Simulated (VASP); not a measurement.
# NaMgMn4O8 (Cm) in VASP: electric field gradients with PBEsol+U

Aim: the electric field gradients of NaMgMn4O8 with PBEsol+U.

Program: VASP 6.6.1. These are calculated values, not measurements. Logs are shortened: lines on timing, memory, paths and dates and some standing lists are left out, and cuts for length are marked.

### 1 The cell of the first run

It takes space group Cm (No. 8, monoclinic). The conventional cell has a = 10.989 Å, b = 5.782 Å, c = 6.365 Å, α = 90.00°, β = 123.72°, γ = 90.00°. Mn (site symmetry m) has 6 O at 1.92 to 2.54 Å and 1 Mg at 2.67 Å within 2.7 Å. Mn (site symmetry 1) has 6 O at 1.90 to 2.42 Å within 2.5 Å. Within 2.5 Å of Mn (site symmetry m) lie 6 O at 1.89 to 2.06 Å. Within 2.7 Å of Mg (site symmetry m) lie 4 O at 2.03 to 2.13 Å and 1 Mn at 2.67 Å. Within 3.0 Å of Na (site symmetry m) lie 6 O at 2.30 to 2.43 Å. O (site symmetry 1) has 3 Mn at 1.90 to 2.29 Å and 1 Na at 2.36 Å and 10 O at 2.57 to 3.43 Å and 1 Mg at 3.23 Å within 3.5 Å. Within 3.0 Å of O (site symmetry m) lie 3 Mn at 2.02 to 2.06 Å and 1 Mg at 2.03 Å and 7 O at 2.66 to 2.91 Å. O (site symmetry m) has 3 Mn at 1.90 to 2.11 Å and 1 Na at 2.30 Å and 1 O at 2.55 Å within 2.6 Å.

### 2 Electric field gradients, PBEsol+U, collinear spin, ferromagnetic start

File INCAR:

```
SYSTEM = NaMgMn4O8
  PREC = Accurate
  ENCUT = 520
  EDIFF = 1E-8
  ISMEAR = -1
  SIGMA = 0.02
  LREAL = .FALSE.
  LASPH = .TRUE.
  NELM = 150
  ALGO = Normal
  ISIF = 2
  LWAVE = .FALSE.
  LCHARG = .FALSE.
  ISPIN = 2
  MAGMOM = 3.8 3.8 3.8 3.8 0 0 0 0 0 0 0 0 0 0
  LORBIT = 11
  LMAXMIX = 4
  LDAU = .TRUE.
  LDAUTYPE = 2
  LDAUL = 2 -1 -1 -1
  LDAUU = 3.9 0 0 0
  LDAUJ = 0 0 0 0
  LDAUPRINT = 1
  GGA = PS
  LEFG = .TRUE.
  NBANDS = 72
  KPAR = 4
```

File KPOINTS:

```
Automatic mesh
0
G
  5 5 5
  0 0 0
```

File POSCAR:

```
NaMgMn4O8
1.0
    5.4945889435     -2.8909620393      0.0000000000
    5.4945889435      2.8909620393      0.0000000000
   -3.5335636097      0.0000000000      5.2936026613
Mn Mg Na O
4 1 1 8
Direct
    0.5271733128      0.5271733128      0.0494376947
    0.0019903959      0.5050260681      0.9905042534
    0.5050260681      0.0019903959      0.9905042534
    0.9946837362      0.9946837362      0.9944053700
    0.3211972680      0.3211972680      0.5539858580
    0.9956569946      0.9956569946      0.5018561839
    0.7647625462      0.2414840329      0.2077709369
    0.2183293161      0.2183293161      0.1718748568
    0.2414840329      0.7647625462      0.2077709369
    0.7506914414      0.7506914414      0.1834662506
    0.7277180534      0.2551219289      0.7942922718
    0.2495739898      0.2495739898      0.7869805944
    0.2551219289      0.7277180534      0.7942922718
    0.7882259156      0.7882259156      0.8228562672
```

Potentials or basis: VASP PAW PBE potentials, release 64 (Mn_pv, Mg, Na_pv, O).

Command:

```bash
> cat potpaw_PBE.64/Mn_pv/POTCAR potpaw_PBE.64/Mg/POTCAR potpaw_PBE.64/Na_pv/POTCAR potpaw_PBE.64/O/POTCAR > POTCAR
> mpirun -np 4 vasp_std > vasp.out
```

OUTCAR:

```text
SYSTEM = NaMgMn4O8
   PREC = Accurate
   ENCUT = 520
   EDIFF = 1E-8
   ISMEAR = -1
   LREAL = .FALSE.
   LASPH = .TRUE.
   NELM = 150
   ISIF = 2
   ISPIN = 2
   LORBIT = 11
   GGA = PS

 ion  position               nearest neighbor table
   1  0.527  0.527  0.049-   7 1.92   9 1.92  11 1.99  13 1.99  10 2.11  12 2.54   5 2.67   4 2.91
                             4 2.91   3 3.07   2 3.07   2 3.17   3 3.17
   2  0.002  0.505  0.991-  10 1.90  12 1.93  14 1.95   8 2.02   9 2.29  11 2.42   3 2.87   3 2.91
                             4 3.00   1 3.07   1 3.17
   3  0.505  0.002  0.991-  10 1.90  12 1.93  14 1.95   8 2.02   7 2.29  13 2.42   2 2.87   2 2.91
                             4 3.00   1 3.07   1 3.17
   4  0.995  0.995  0.994-  14 1.89   9 1.90   7 1.90  13 1.97  11 1.97   8 2.06   1 2.91   1 2.91
                             2 3.00   3 3.00   5 3.37
   5  0.321  0.321  0.554-  12 2.03   8 2.03  11 2.13  13 2.13   1 2.67   4 3.37
   6  0.996  0.996  0.502-  10 2.30  12 2.34   7 2.36   9 2.36
   7  0.765  0.241  0.208-   4 1.90   1 1.92   3 2.29   6 2.36
   8  0.218  0.218  0.172-   2 2.02   3 2.02   5 2.03   4 2.06
   9  0.241  0.765  0.208-   4 1.90   1 1.92   2 2.29   6 2.36
  10  0.751  0.751  0.183-   2 1.90   3 1.90   1 2.11   6 2.30
  11  0.728  0.255  0.794-   4 1.97   1 1.99   5 2.13   2 2.42
  12  0.250  0.250  0.787-   2 1.93   3 1.93   5 2.03   6 2.34   1 2.54
  13  0.255  0.728  0.794-   4 1.97   1 1.99   5 2.13   3 2.42
  14  0.788  0.788  0.823-   4 1.89   3 1.95   2 1.95

  LATTYP: Found a base centered monoclinic cell.
 ALAT       =    10.9891778870
 B/A-ratio  =     0.5261471002
 C/A-ratio  =     0.5791710030
 COS(beta)  =    -0.5551890602

  Lattice vectors:

 A1 = (   5.4945889435,  -2.8909620393,   0.0000000000)
 A2 = (   5.4945889435,   2.8909620393,   0.0000000000)
 A3 = (  -3.5335636097,   0.0000000000,   5.2936026613)

Analysis of symmetry for initial positions (statically):
=====================================================================
 Subroutine PRICEL returns:
 Original cell was already a primitive cell.

 Routine SETGRP: Setting up the symmetry group for a
 base centered monoclinic supercell.

 Subroutine GETGRP returns: Found  2 space group operations
 (whereof  2 operations were pure point group operations)
 out of a pool of  4 trial point group operations.

The static configuration has the point symmetry C_1h.

Analysis of symmetry for dynamics (positions and initial velocities):
=====================================================================
 Subroutine PRICEL returns:
 Original cell was already a primitive cell.

 Routine SETGRP: Setting up the symmetry group for a
 base centered monoclinic supercell.

 Subroutine GETGRP returns: Found  2 space group operations
 (whereof  2 operations were pure point group operations)
 out of a pool of  4 trial point group operations.

The dynamic configuration has the point symmetry C_1h.

Analysis of structural, dynamic, and magnetic symmetry:
=====================================================================
 Subroutine PRICEL returns:
 Original cell was already a primitive cell.

 Routine SETGRP: Setting up the symmetry group for a
 base centered monoclinic supercell.

 Subroutine GETGRP returns: Found  2 space group operations
 (whereof  2 operations were pure point group operations)
 out of a pool of  4 trial point group operations.

The overall configuration has the point symmetry C_1h.

 Subroutine INISYM returns: Found  2 space group operations
 (whereof  2 operations are pure point group operations),
 and found     1 'primitive' translations

----------------------------------------------------------------------------------------

                                     Primitive cell

  volume of cell :     168.1740

  direct lattice vectors                    reciprocal lattice vectors
     5.494588944 -2.890962039  0.000000000     0.090998618 -0.172952807  0.060743019
     5.494588944  2.890962039  0.000000000     0.090998618  0.172952807  0.060743019
    -3.533563610  0.000000000  5.293602661     0.000000000  0.000000000  0.188907265

  length of vectors
[... 3626 lines left out ...]
  in kB      -34.6389421    -55.6310425    -25.7581307      0.0000000      0.0000000     -4.7067868
  external PRESSURE =     -38.6760384 kB  Pullay stress =       0.0000000 kB

 VOLUME and BASIS-vectors are now :
 -----------------------------------------------------------------------------
  energy-cutoff  :      520.00
  volume of cell :      168.17
      direct lattice vectors                 reciprocal lattice vectors
     5.494588944 -2.890962039  0.000000000     0.090998618 -0.172952807  0.060743019
     5.494588944  2.890962039  0.000000000     0.090998618  0.172952807  0.060743019
    -3.533563610  0.000000000  5.293602661     0.000000000  0.000000000  0.188907265

 POSITION                                       TOTAL-FORCE (eV/Angst)
 -----------------------------------------------------------------------------------
      5.61851      0.00000      0.26170         0.005453      0.000000     -0.022610
     -0.71416      1.45426      5.24334        -0.018287     -0.023204      0.000209
     -0.71416     -1.45426      5.24334        -0.018287      0.023204      0.000209
      7.41696      0.00000      5.26399         0.040975      0.000000     -0.017112
      1.57215      0.00000      2.93258        -0.011944      0.000000     -0.001210
      9.16811      0.00000      2.65663        -0.012158      0.000000      0.006751
      4.79474     -1.51278      1.09986        -0.060264     -0.004468      0.044493
      1.79193      0.00000      0.90984         0.029064      0.000000      0.060399
      4.79474      1.51278      1.09986        -0.060264      0.004468      0.044493
      7.60119      0.00000      0.97120        -0.099997      0.000000      0.073867
      2.59362     -1.36626      4.20467         0.062185     -0.032115     -0.037871
     -0.03823      0.00000      4.16596         0.103280      0.000000     -0.031206
      2.59362      1.36626      4.20467         0.062185      0.032115     -0.037871
      5.75434      0.00000      4.35587        -0.021942      0.000000     -0.082540
 -----------------------------------------------------------------------------------
    total drift:                                0.000197     -0.000000      0.001110

  FREE ENERGIE OF THE ION-ELECTRON SYSTEM (eV)
  ---------------------------------------------------
  free  energy   TOTEN  =      -100.1065346750 eV

  energy  without entropy=     -100.1065346745  energy(sigma->0) =     -100.10653467

 Electric field gradients (V/A^2)
---------------------------------------------------------------------
 ion       V_xx      V_yy      V_zz      V_xy      V_xz      V_yz
---------------------------------------------------------------------
   1     -14.705   -12.689    27.394     0.000   -13.802     0.000
   2       5.722   -24.446    18.724     5.702     4.015   -16.959
   3       5.722   -24.446    18.724    -5.702     4.015    16.959
   4      19.620   -24.964     5.344    -0.000    17.162    -0.000
   5       6.199    16.505   -22.704     0.000     6.245    -0.000
   6      -2.404     8.522    -6.119     0.000    -2.841    -0.000
   7     -16.532    36.512   -19.980    -8.784   -29.696    27.990
   8      26.336   -15.145   -11.191    -0.000     5.292    -0.000
   9     -16.532    36.512   -19.980     8.784   -29.696   -27.990
  10     -17.271    30.661   -13.390    -0.000   -31.142    -0.000
  11     -31.483    24.857     6.626     7.550   -17.018    -8.220
  12     -24.013    22.663     1.350     0.000   -27.085     0.000
  13     -31.483    24.857     6.626    -7.550   -17.018     8.220
  14      45.085    -9.426   -35.659    -0.000    24.156     0.000
---------------------------------------------------------------------

 Electric field gradients after diagonalization (V/A^2)
 (convention: |V_zz| > |V_xx| > |V_yy|)
----------------------------------------------------------------------
 ion       V_xx      V_yy      V_zz     asymmetry (V_yy - V_xx)/ V_zz
----------------------------------------------------------------------
   1     -18.827   -12.689    31.516       0.195
   2      24.793     6.726   -31.519       0.573
   3      24.793     6.726   -31.519       0.573
   4     -24.964    -6.105    31.069       0.607
   5      16.505     7.491   -23.995       0.376
   6      -7.655    -0.867     8.522       0.797
   7     -50.680    -3.276    53.957       0.879
   8     -15.145   -11.923    27.068       0.119
   9     -50.680    -3.276    53.957       0.879
  10      30.661    15.872   -46.533       0.318
  11      31.089     7.166   -38.255       0.625
  12      22.663    18.575   -41.238       0.099
  13      31.089     7.166   -38.255       0.625
  14     -42.333    -9.426    51.760       0.636
----------------------------------------------------------------------

           NMR quadrupolar parameters

 Cq : quadrupolar parameter    Cq=e*Q*V_zz/h
 eta: asymmetry parameters     (V_yy - V_xx)/ V_zz
 Q  : nuclear electric quadrupole moment in mb (millibarn)
----------------------------------------------------------------------
 ion       Cq(MHz)       eta       Q (mb)
----------------------------------------------------------------------
   1       0.076       0.195       1.000
   2      -0.076       0.573       1.000
   3      -0.076       0.573       1.000
   4       0.075       0.607       1.000
   5      -0.058       0.376       1.000
   6       0.021       0.797       1.000
   7       0.130       0.879       1.000
   8       0.065       0.119       1.000
   9       0.130       0.879       1.000
  10      -0.113       0.318       1.000
  11      -0.093       0.625       1.000
  12      -0.100       0.099       1.000
  13      -0.093       0.625       1.000
  14       0.125       0.636       1.000
----------------------------------------------------------------------

 total charge

# of ion       s       p       d       tot
------------------------------------------
    1        0.309   6.351   4.865  11.525
    2        0.300   6.332   4.842  11.474
    3        0.300   6.332   4.842  11.474
    4        0.344   6.433   4.817  11.594
    5        0.135   0.137   0.054   0.326
    6        0.058   6.001   0.000   6.060
    7        1.564   3.417   0.000   4.980
    8        1.550   3.458   0.000   5.008
    9        1.564   3.417   0.000   4.980
   10        1.561   3.455   0.000   5.016
   11        1.554   3.432   0.000   4.986
   12        1.551   3.481   0.000   5.032
   13        1.554   3.432   0.000   4.986
   14        1.569   3.416   0.000   4.985
--------------------------------------------------
tot         13.913  59.093  19.420  92.426

 magnetization (x)

# of ion       s       p       d       tot
------------------------------------------
    1        0.037   0.041   3.754   3.832
    2        0.041   0.034   3.806   3.880
    3        0.041   0.034   3.806   3.880
    4        0.024   0.034   3.149   3.208
    5        0.004   0.003   0.001   0.008
    6        0.002   0.000   0.000   0.003
    7        0.004  -0.018   0.000  -0.014
    8        0.000  -0.059   0.000  -0.058
    9        0.004  -0.018   0.000  -0.014
   10        0.005  -0.019   0.000  -0.013
   11        0.004  -0.017   0.000  -0.012
   12        0.002   0.009   0.000   0.011
   13        0.004  -0.017   0.000  -0.012
   14        0.001  -0.128   0.000  -0.128
--------------------------------------------------
tot          0.173  -0.121  14.516  14.569
```

Wall time 9.7 min (4 MPI ranks of Intel Xeon Platinum 8259CL at 2.50GHz (Skylake/Cascade Lake), shared host); peak memory 0.87 GiB.

What came out:

```
Free energy                                           : -100.1065 eV
Pressure                                              : -3.9 GPa
Largest force                                         : 0.124 eV/Å
Band gap on the k mesh                                : 0.72 eV (least direct gap 1.06 eV)
Net moment                                            : 15.00 μB per cell
Site moments                                          : Mn +3.83, +3.88, +3.21 (each value once); Mg +0.01; Na +0.00; O -0.01, -0.06, +0.01, -0.13 (each value once) μB
Largest electric field gradient by atom               : Mn +31.5, -31.5, +31.1 (each value once); Mg -24.0; Na +8.5; O +54.0, +27.1, -46.5, -38.3, -41.2, +51.8 (each value once) V/Å²
Valence electrons inside the program's atomic spheres : Mn 11.53, 11.47, 11.59 (each value once); Mg 0.33; Na 6.06; O 4.98, 5.01, 5.02, 4.99, 5.03 (each value once)
```

Forces in eV/Å, atoms in the order of the input:
```
Mn   0.005  0.000 -0.023
Mn  -0.018 -0.023  0.000
Mn  -0.018  0.023  0.000
Mn   0.041  0.000 -0.017
Mg  -0.012  0.000 -0.001
Na  -0.012  0.000  0.007
O   -0.060 -0.004  0.044
O    0.029  0.000  0.060
O   -0.060  0.004  0.044
O   -0.100  0.000  0.074
O    0.062 -0.032 -0.038
O    0.103  0.000 -0.031
O    0.062  0.032 -0.038
O   -0.022  0.000 -0.083
```

Electric field gradients, principal values (V/Å²):
```csv
atom,least,middle,greatest (by size)
1 Mn,-12.689,-18.827,31.516
2 Mn,6.726,24.793,-31.519
3 Mn,6.726,24.793,-31.519
4 Mn,-6.105,-24.964,31.069
5 Mg,7.491,16.505,-23.995
6 Na,-0.867,-7.655,8.522
7 O,-3.276,-50.680,53.957
8 O,-11.923,-15.145,27.068
9 O,-3.276,-50.680,53.957
10 O,15.872,30.661,-46.533
11 O,7.166,31.089,-38.255
12 O,18.575,22.663,-41.238
13 O,7.166,31.089,-38.255
14 O,-9.426,-42.333,51.760
```

Eigenvalues of the final occupation matrices:
| site | spin | trace | eigenvalues |
| --- | --- | --- | --- |
| site 1 d | 1 | 4.33 | 0.49 0.95 0.95 0.96 0.98 |
| site 1 d | 2 | 0.57 | 0.05 0.06 0.07 0.12 0.26 |
| site 2 d | 1 | 4.34 | 0.50 0.94 0.96 0.96 0.97 |
| site 2 d | 2 | 0.53 | 0.03 0.06 0.06 0.12 0.26 |
| site 3 d | 1 | 4.34 | 0.50 0.94 0.96 0.96 0.97 |
| site 3 d | 2 | 0.53 | 0.03 0.06 0.06 0.12 0.26 |
| site 4 d | 1 | 4.00 | 0.55 0.56 0.96 0.96 0.97 |
| site 4 d | 2 | 0.85 | 0.08 0.08 0.08 0.28 0.32 |

Caveat: the cell stands under tension; without QUAD_EFG the Cq values of the log hold for a quadrupole moment of 1 mb, not for the nuclei; the PAW data sets were made with another functional, which shifts forces and pressure a little; an odd mesh through Γ misses points on the zone boundary, where band edges can lie; only a ferromagnetic start was run, and an antiferromagnetic order may lie lower in energy.
